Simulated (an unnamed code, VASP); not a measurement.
# Sn in two plane-wave programs

Wanted: the spread between two codes on one cell, functional and k mesh. The cell is taken from a series of runs on this material, whose earlier steps may have relaxed, scaled, displaced or heated it; both programs get it as it stands.

Calculated with the unnamed code; plane waves, with VASP 6.6.1 beside it; PBEsol.

## 1. Set-up

It takes space group Fd-3m (No. 227, cubic). The conventional cell has a = 6.669 Å, b = 6.669 Å, c = 6.669 Å, α = 90.00°, β = 90.00°, γ = 90.00°. Sn has 4 Sn at 2.89 Å nearest.

As a file:

```xyz
2
Lattice="0.0000 3.3344 3.3344 3.3344 0.0000 3.3344 3.3344 3.3344 0.0000" Properties=species:S:1:pos:R:3 pbc="T T T"
Sn    3.3344    3.3344    3.3344
Sn    5.0016    5.0016    5.0016
```

## 2. VASP: zone-centre phonons, PBEsol

Second derivatives magnify differences that forces hide, and they need a tight electronic threshold.

Lines of VASP's logs that name or quote its potential files are left out.

Input file INCAR:

```
SYSTEM = Sn
PREC = Accurate
ENCUT = 500
EDIFF = 1E-08
NELM = 120
ISMEAR = 1
SIGMA = 0.2
LREAL = .FALSE.
ALGO = Normal
GGA = PS
NBANDS = 20
LORBIT = 11
LWAVE = .FALSE.
LCHARG = .FALSE.
ISIF = 2
IBRION = 8
LASPH = .TRUE.
GGA_COMPAT = .FALSE.
KPAR = 2
```

Input file POSCAR:

```
Sn
1.0
    0.0000000000      3.3344268661      3.3344268661
    3.3344268661      0.0000000000      3.3344268661
    3.3344268661      3.3344268661      0.0000000000
Sn
2
Direct
    0.5000000000      0.5000000000      0.5000000000
    0.7500000000      0.7500000000      0.7500000000
```

Input file KPOINTS:

```
Automatic mesh
0
Gamma
12 12 12
0 0 0
```

The projector-augmented-wave data sets are Sn_d (PBE family, release 64).

Run with:

```console
$ mpirun -np 2 vasp_std
```

Numbers of over 12 decimals in the logs are rounded to 6 here.

Log:

```text
[banner, memory and clock lines left out]
running    2 mpi-ranks, on    1 nodes
 distrk:  each k-point on    1 cores,    2 groups
 distr:  one band on    1 cores,    1 groups

 POSCAR found type information on POSCAR Sn
 POSCAR found :  1 types and       2 ions
|                                                                             |
|               ----> ADVICE to this user running VASP <----                  |
|                                                                             |
|     You enforced a specific xc type in the INCAR file but a different       |
|     [... a line on the potential file left out ...]
|     I HOPE YOU KNOW WHAT YOU ARE DOING!                                     |
|                                                                             |

 LDA part: xc-table for (Slater+PW92), standard interpolation
 POSCAR, INCAR and KPOINTS ok, starting setup
 FFT: planning ... GRIDC
 FFT: planning ... GRID_SOFT
 FFT: planning ... GRID
 WAVECAR not read
 entering main loop
       N       E                     dE             d eps       ncg     rms          rms(c)
DAV:   1     0.218943065483E+03    0.21894E+03   -0.14735E+04  2896   0.193E+03
DAV:   2     0.145894530983E+02   -0.20435E+03   -0.20100E+03  2896   0.431E+02
DAV:   3    -0.776489344795E+01   -0.22354E+02   -0.22223E+02  3280   0.141E+02
DAV:   4    -0.849328538388E+01   -0.72839E+00   -0.72804E+00  3220   0.288E+01
DAV:   5    -0.851880066058E+01   -0.25515E-01   -0.25515E-01  3984   0.524E+00    0.290E+00
DAV:   6    -0.846195751824E+01    0.56843E-01   -0.41105E-02  3872   0.271E+00    0.163E+00
DAV:   7    -0.843470367277E+01    0.27254E-01   -0.45652E-02  3276   0.248E+00    0.161E-01
DAV:   8    -0.843552157057E+01   -0.81790E-03   -0.66423E-03  3128   0.999E-01    0.513E-02
DAV:   9    -0.843579373110E+01   -0.27216E-03   -0.34078E-04  3448   0.132E-01    0.116E-02
DAV:  10    -0.843581089140E+01   -0.17160E-04   -0.26358E-05  3516   0.461E-02    0.551E-03
DAV:  11    -0.843581279491E+01   -0.19035E-05   -0.25762E-06  3412   0.110E-02    0.657E-04
DAV:  12    -0.843581278454E+01    0.10371E-07   -0.12401E-07  2916   0.269E-03    0.306E-04
DAV:  13    -0.843581276877E+01    0.15772E-07   -0.11935E-08  2536   0.101E-03    0.860E-05
DAV:  14    -0.843581276588E+01    0.28813E-08   -0.21966E-09  1804   0.666E-04
   1 F= -.84358128E+01 E0= -.84357613E+01  d E =-.154359E-03
 Linear response reoptimize wavefunctions to high precision
DAV:   1    -0.843581276809E+01   -0.22087E-08   -0.66133E-10  1888   0.330E-04
DAV:   2    -0.843581276808E+01    0.90949E-11   -0.29237E-10  1636   0.210E-04
 Linear response DOF=           1
 Linear response progress:
  Degree of freedom:   1/  1
       N       E                     dE             d eps       ncg     rms          rms(c)
RMM:   1    -0.214550325357E+00   -0.21455E+00    0.50945E-01 14058   0.982E+00
RMM:   2    -0.221138012888E+00   -0.65877E-02   -0.19417E-02 19649   0.114E+00    0.655E-02
RMM:   3    -0.221276715200E+00   -0.13870E-03   -0.15687E-03 20704   0.317E-01    0.299E-02
RMM:   4    -0.221162998105E+00    0.11372E-03   -0.11436E-04 20516   0.953E-02    0.112E-02
RMM:   5    -0.221140332594E+00    0.22666E-04   -0.16861E-05 20850   0.320E-02    0.389E-03
RMM:   6    -0.221139930707E+00    0.40189E-06   -0.42077E-07 20958   0.936E-03    0.186E-03
RMM:   7    -0.221139047721E+00    0.88299E-06   -0.81100E-07 20588   0.336E-03    0.285E-04
RMM:   8    -0.221136766597E+00    0.22811E-05   -0.22471E-07 21380   0.121E-03    0.210E-04
RMM:   9    -0.221135240010E+00    0.15266E-05   -0.30894E-07 20976   0.497E-04    0.545E-05
RMM:  10    -0.221135641539E+00   -0.40153E-06   -0.14940E-07 22279   0.203E-04    0.269E-05
RMM:  11    -0.221135638165E+00    0.33736E-08    0.16282E-08 21340   0.104E-04    0.496E-06
 first order change of Fermi-energy   0.83242E-04
 force on displaced ion       1 direction 1 :  -6.047   0.000   0.000
 Linear response finished
```

OUTCAR, selected parts (step 2):

```text
ion  position               nearest neighbor table
   1  0.500  0.500  0.500-   2 2.89   2 2.89   2 2.89   2 2.89
   2  0.750  0.750  0.750-   1 2.89   1 2.89   1 2.89   1 2.89

  LATTYP: Found a face centered cubic cell.
 ALAT       =     6.6688537322

 Subroutine GETGRP returns: Found 48 space group operations
 (whereof 24 operations were pure point group operations)

The static configuration has the point symmetry T_d .
 The point group associated with its full space group is O_h .

 Found     72 irreducible k-points:

   k-points           NKPTS =     72   k-points in BZ     NKDIM =     72   number of bands    NBANDS=     20

   dimension x,y,z NGX =    36 NGY =   36 NGZ =   36
   dimension x,y,z NGXF=    72 NGYF=   72 NGZF=   72

   ENCUT  =  500.0 eV  36.75 Ry    6.06 a.u.   8.60  8.60  8.60*2*pi/ulx,y,z

   NELECT =      28.0000    total number of electrons

 k-points in reciprocal lattice and weights: Automatic mesh
   0.00000000  0.00000000  0.00000000       0.001
   0.08333333  0.00000000  0.00000000       0.005
   0.16666667  0.00000000  0.00000000       0.005
   0.25000000  0.00000000  0.00000000       0.005
   0.33333333  0.00000000  0.00000000       0.005
   0.41666667  0.00000000  0.00000000       0.005
   0.50000000  0.00000000  0.00000000       0.002
   0.08333333  0.08333333  0.00000000       0.003
   0.16666667  0.08333333  0.00000000       0.014
[...]
-0.33333333  0.50000000  0.16666667       0.007
  -0.25000000  0.50000000  0.25000000       0.003

 average (electrostatic) potential at core
       1-102.0595       2-102.0595

  Total       -0.9987288     -0.9987288     -0.9987288      0.0000000      0.0000000     -0.0000000
  in kB      -21.5806523    -21.5806523    -21.5806523      0.0000000      0.0000000     -0.0000000
  external PRESSURE =     -21.5806523 kB  Pullay stress =       0.0000000 kB

  energy-cutoff  :      500.00
  volume of cell :       74.15
      direct lattice vectors                 reciprocal lattice vectors
     0.000000000  3.334426866  3.334426866    -0.149950807  0.149950807  0.149950807
     3.334426866  0.000000000  3.334426866     0.149950807 -0.149950807  0.149950807
     3.334426866  3.334426866  0.000000000     0.149950807  0.149950807 -0.149950807

 POSITION                                       TOTAL-FORCE (eV/Angst)
 -----------------------------------------------------------------------------------
      3.33443      3.33443      3.33443        -0.000000     -0.000000     -0.000000
      5.00164      5.00164      5.00164         0.000000      0.000000      0.000000
 -----------------------------------------------------------------------------------
    total drift:                                0.000000      0.000000      0.000000

 Eigenvectors and eigenvalues of the dynamical matrix
 ----------------------------------------------------

   1 f  =    4.989958 THz    31.352830 2PiTHz  166.447079 cm-1    20.636798 meV
             X         Y         Z           dx          dy          dz
      3.334427  3.334427  3.334427     0.000000   -0.707107    0.000000
      5.001640  5.001640  5.001640     0.000000    0.707107    0.000000

   2 f  =    4.989958 THz    31.352830 2PiTHz  166.447079 cm-1    20.636798 meV
             X         Y         Z           dx          dy          dz
      3.334427  3.334427  3.334427    -0.707107    0.000000    0.000000
      5.001640  5.001640  5.001640     0.707107    0.000000    0.000000

   3 f  =    4.989958 THz    31.352830 2PiTHz  166.447079 cm-1    20.636798 meV
             X         Y         Z           dx          dy          dz
      3.334427  3.334427  3.334427     0.000000    0.000000   -0.707107
      5.001640  5.001640  5.001640     0.000000    0.000000    0.707107

   4 f  =    0.000000 THz     0.000000 2PiTHz    0.000000 cm-1     0.000000 meV
             X         Y         Z           dx          dy          dz
      3.334427  3.334427  3.334427     0.707107    0.000000    0.000000
      5.001640  5.001640  5.001640     0.707107    0.000000    0.000000

   5 f  =    0.000000 THz     0.000000 2PiTHz    0.000000 cm-1     0.000000 meV
             X         Y         Z           dx          dy          dz
      3.334427  3.334427  3.334427     0.000000    0.707107    0.000000
      5.001640  5.001640  5.001640     0.000000    0.707107    0.000000

   6 f  =    0.000000 THz     0.000000 2PiTHz    0.000000 cm-1     0.000000 meV
             X         Y         Z           dx          dy          dz
      3.334427  3.334427  3.334427     0.000000    0.000000    0.707107
      5.001640  5.001640  5.001640     0.000000    0.000000    0.707107

 ELASTIC MODULI CONTR FROM IONIC RELAXATION (kBar)
 Direction    XX          YY          ZZ          XY          YZ          ZX
 --------------------------------------------------------------------------------
 XX          -0.0000     -0.0000      0.0000     -0.0000      0.0000      0.0000
 YY          -0.0000     -0.0000     -0.0000     -0.0000     -0.0000      0.0000
 ZZ           0.0000     -0.0000     -0.0000      0.0000     -0.0000      0.0000
 XY          -0.0000     -0.0000      0.0000   -134.8370      0.0000      0.0000
 YZ           0.0000     -0.0000     -0.0000      0.0000   -134.8370      0.0000
 ZX           0.0000      0.0000      0.0000      0.0000      0.0000   -134.8370
 --------------------------------------------------------------------------------
```

## 3. The unnamed code: zone-centre phonons, PBEsol

The unnamed code runs on its PAW soft_1 files.

The same cell, functional, mesh and smearing now go to the unnamed code, which takes its cutoff from its data sets.

Input file input.yaml:

```yaml
crystal:
  lattice:
    - [0.0, 3.3344268661, 3.3344268661]
    - [3.3344268661, 0.0, 3.3344268661]
    - [3.3344268661, 3.3344268661, 0.0]
  atoms:
    - { symbol: Sn, position: [0.5, 0.5, 0.5] }
    - { symbol: Sn, position: [0.75, 0.75, 0.75] }
kpoints:
  mp_grid: { grid: [12, 12, 12] }
hamiltonian:
  xc: pbesol
  pseudopotentials: { kind: paw, paw: { folder: soft_1 }, xc_functional: pbe }
scf:
  occupations: { method: methfessel_paxton, width: 0.2 }
output:
  eigenvalues: true
phonons:
  method: dfpt
```

Run with:

```console
$ dft run input.yaml --threads 4 --pin off --max-ram 10240MiB --backend cpu --events-out ev --progress --plain --runs-dir out
```

Log:

```text
zone centre: on kpoints.mp_grid the ground state, and the responses unless they are solved on pairs of k-points, stand on 163 of the mesh's 1728 k-points, reduced under 8 symmetry operations, with k and −k counted as one. Each operation leaves every solved displacement unchanged or reverses it
Engine: dft, x86_64-unknown-linux-gnu
Pseudopotentials: kind: paw
Pseudopotential: Sn, paw, valence charge 14, recommended cutoff 420 eV (normal), soft_1/Sn.paw
Functional definition: PBEsol
  exchange = pbesol_x
  correlation = pbesol_c
Crystal: 2 atoms, lattice volume = 74.147 Å³
Basis set: ecut = 420 eV, 1459 PW (Γ), exchange–correlation on 64×64×64 points (8 copies of the dense FFT grid, shifted against one another)
Bands: 18, of which v1, the nominal top of the filled ones, is band 14 counted from 1 (13 counted from 0)
Symmetry: 48 space group operations
k-points: 163 of 1728 (irreducible under 8 space group operations, time reversal used)
Non-local potential: Sn, projectors of the file, l = 0: 2, l = 1: 2, l = 2: 2, l = 3: 1
PAW form: soft (Blöchl's): semilocal exchange-correlation on the pseudo side does not see the compensation charge
PAW frozen core: Sn, regenerated for the run's functional, and the local potential with it (the file was generated under x = pbe(κ = 0.804, μ = 0.219515), c = pbe(β = 0.066725))
PAW one-centre angular grid: Sn, 590 points (default); XC on 64 Gauss nodes
Initial density: superposition of atomic densities (chi_scale 0.1, normalization cell)
Initial wavefunctions: pseudopotential atomic-orbital guess
Functional: x = pbesol(κ = 0.804, μ = 0.123457), c = pbesol(β = 0.046)
SCF iter   1: F=—  HF=-11899.679353 eV  |F-HF|=—  |Δ(HF+E_count)|=         —  Δρ=1.95e-2  dr2=3.03e-1  ethr=3.10e-3  ⟨swp⟩=5.5  Hψ=15132  notcnv=0
preconditioner: auto → Kerker (q_TF=auto, 2.320 Å⁻¹)  [metal: Δε(μ)=0.062 eV  Ē_g=19.654 eV  σ=0.200 eV  W_gap=0.25  n_scr=14 (ndim 8)  ℏωp=22.8 eV  f_vac=0.018  D(μ)=0.22/eV (n_scr^D=0)]
SCF iter   2: F=—  HF=-11899.641967 eV  |F-HF|=—  |Δ(HF+E_count)|=   3.74e-2  S|Δr|=    0.00e0  Δρ=1.27e-2  dr2=1.45e-1  ethr=1.08e-3  ⟨swp⟩=1.0  Hψ=4239  notcnv=0
SCF iter   3: F=—  HF=-11899.614941 eV  |F-HF|=—  |Δ(HF+E_count)|=   2.70e-2  S|Δr|=    0.00e0  Δρ=2.30e-3  dr2=1.17e-2  ethr=5.18e-4  ⟨swp⟩=1.0  Hψ=2934  notcnv=0
SCF iter   4: F=—  HF=-11899.615845 eV  |F-HF|=—  |Δ(HF+E_count)|=   9.04e-4  S|Δr|=    0.00e0  Δρ=1.23e-3  dr2=2.41e-3  ethr=4.18e-5  ⟨swp⟩=2.0  Hψ=3576  notcnv=0
SCF iter   5: F=—  HF=-11899.617056 eV  |F-HF|=—  |Δ(HF+E_count)|=   1.21e-3  S|Δr|=    0.00e0  Δρ=2.66e-4  dr2=6.80e-5  ethr=8.59e-6  ⟨swp⟩=2.0  Hψ=3587  notcnv=0
SCF iter   6: F=—  HF=-11899.617137 eV  |F-HF|=—  |Δ(HF+E_count)|=   8.07e-5  S|Δr|=    0.00e0  Δρ=5.14e-5  dr2=1.43e-6  ethr=2.43e-7  ⟨swp⟩=2.0  Hψ=3622  notcnv=0
SCF iter   7: F=—  HF=-11899.617145 eV  |F-HF|=—  |Δ(HF+E_count)|=   7.59e-6  S|Δr|=    0.00e0  Δρ=9.04e-6  dr2=4.20e-8  ethr=5.11e-9  ⟨swp⟩=2.0  Hψ=3601  notcnv=0
SCF iter   8: F=—  HF=-11899.617145 eV  |F-HF|=—  |Δ(HF+E_count)|=   1.66e-7  S|Δr|=    0.00e0  Δρ=1.31e-6  dr2=1.38e-9  ethr=1.50e-10  ⟨swp⟩=2.1  Hψ=3783  notcnv=0
SCF iter   9: F=—  HF=-11899.617145 eV  |F-HF|=—  |Δ(HF+E_count)|=   4.66e-9  S|Δr|=    0.00e0  Δρ=2.86e-7  dr2=5.05e-11  ethr=4.94e-12  ⟨swp⟩=3.3  Hψ=5368  notcnv=0
SCF iter  10: F=-11899.617145 eV  HF=-11899.617145 eV  |F-HF|=9.09e-12  |Δ(HF+E_count)|=  1.04e-10  S|Δr|=    0.00e0  Δρ=8.95e-8  dr2=5.36e-12  ethr=1.00e-12  ⟨swp⟩=6.5  Hψ=13545  notcnv=0
SCF 1 converged in 10 iterations: F = -11899.617145 eV  dr2 = 5.36e-12
  greatest PAW one-centre occupation: 0.991 electrons in one spin orbital (limit 2), on the Sn atom at site 1 (counted from 0), in its partial waves of l = 2
DFPT response loops at Γ: preconditioner auto → Kerker (q_TF=auto, 2.320 Å⁻¹) (partly filled bands, converged f_vac=0.102); β = 1.00, the filter's whole step (`scf.mixing.beta` (0.50) is not read by the response loops under this deck's `scf.mixing.preconditioner`; to damp them name `kerker` or `kerker_dos`, under which they read `scf.mixing.beta`, and type it under 1.00, their step now; both keys bind the ground state too); Broyden in place of MSR1
SCF converged after 10 iterations
Stability not checked: this state was not tested for a lower state beside it, because cold or Methfessel-Paxton smearing, or corrected tetrahedra, fill the levels in a way that the test cannot read (fill_not_monotonic; see scf.lower_state_search)
Free energy (F): -11899.617145 eV
Harris-Foulkes:  -11899.617145 eV  (|F-HF|=9.09e-12)
Internal energy: -11899.616995 eV  (E = F + TS)
E sigma→0 (E₀):  -11899.617107 eV
Entropy (-TS):   -0.000150 eV (-0.075 meV/atom)
Fermi energy:    6.684033 eV
--- Per-component energies (eV) ---
  E_band       = -273.769097
  E_kinetic    = 335.248607
  E_local      = -2722.256558  (includes V_loc(G=0)·N_el)
  E_nonlocal   = 293.571086
  E_hartree    = 1313.559638
  E_xc         = -248.212408
  E_vxc        = -159.290754  (∫ρ·V_xc dr)
  E_paw        = -8592.346850  (= ΣΔE_a)
  E_vpaw       = -648.161466  (= ΣTr[D̂ρ^β])
  E_aug_tail   = 0.000590  (compensation charges beyond the density's cutoff)
  E_ewald      = -2279.750779
  E_core_change = 0.569679  (= ΣΔE_core)
  E_smearing   = -0.000150  (= −TS)
  E_closure    = -0.000000  (closes the sum)
  Σ components = -11899.617145   (vs F -11899.617145, Δ=0.00e0)
--- Band table (eV; the first three rows and the last of 163) ---
  k-point 0: bands = [... 10 lower, -3.3778, 5.4852, 6.8186, 6.8186, 6.8186, 8.8641, 8.8641, 8.8641]
  k-point 1: bands = [... 10 lower, -3.3159, 4.8710, 6.6943, 6.6943, 7.0485, 9.0265, 9.0265, 9.0909]
  k-point 2: bands = [... 10 lower, -3.1330, 3.8032, 6.4246, 6.4246, 7.0638, 9.3779, 9.3779, 9.8297]
  k-point 162: bands = [... 10 lower, -0.4977, -0.4977, 3.9963, 3.9963, 9.8826, 9.8826, 10.6744, 10.6744]
--- Phonons (Γ-DFPT): 1 representative perturbation + reference, on 163 of 1728 k-points (Σ response iterations 3) ---
  k mesh reduced under 8 symmetry operations, with k and −k counted as one. Each operation leaves every solved displacement unchanged or reverses it
  ASR residual: 3.867e-5 → 0.000e0 eV/Å²; symmetrization residual: 1.529e-12 eV/Å²
  ASR residual per site (eV/Å²): 3.87e-5 3.87e-5
  Γ frequencies (cm⁻¹): 0.00 0.00 0.00 165.91 165.91 165.91
  non-analytic LO–TO correction: not included (Born effective charges unavailable; polar crystals: no LO–TO splitting at Γ)
```

Run time: 9.4 s. Hardware: 4 threads of AMD EPYC 7B13 (Zen 3), shared host; peak memory 0.92 GiB.

Reading the cycles: dr2 is the Hartree energy of the density residual (eV), the measure of convergence; HF is the Harris–Foulkes estimate of the energy, which meets the free energy F at convergence.

## 4. Side by side

Known differences besides the potentials themselves: the cutoff is 420 eV in the unnamed code and 500 eV in VASP; the unnamed code makes its cores anew for this functional, VASP keeps those of its PBE data sets. Total energies have different zeros and are not compared.

The two programs side by side:

| quantity | unnamed code | VASP | difference |
| --- | --- | --- | --- |
| optical mode 1 to 3 (cm⁻¹) | 165.9 | 166.4 | -0.32 % |

Modes are paired by rising frequency, not by their patterns, so a pair may set unlike modes beside each other; they are those without the splitting of longitudinal modes.

## 5. Results

| Quantity | Value |
| --- | --- |
| r.m.s. difference of the optical zone-centre modes, each program's sorted by frequency (zone-centre phonons, PBEsol) | 0.54 cm⁻¹ |

What this shows: The r.m.s. difference of the optical zone-centre modes, each program's sorted by frequency is 0.54 cm⁻¹ (zone-centre phonons, PBEsol). How closely two codes agree says nothing of how well the functional describes the real material.

[Lines on the potential files, build, host, timing and source positions are cut from VASP's logs without a mark.]

[Logs are printed without paths, hosts, clocks, repeated set-up lines and the standing remarks that a program may print on its own settings, such as how far it seeks lower states.]

[Hosts, paths, dates, database ids (printed as entryN), source tags and the programs' standing remarks are cut or masked in the printed files.]

[VASP runs that did not converge can be left out without a line of their own.]
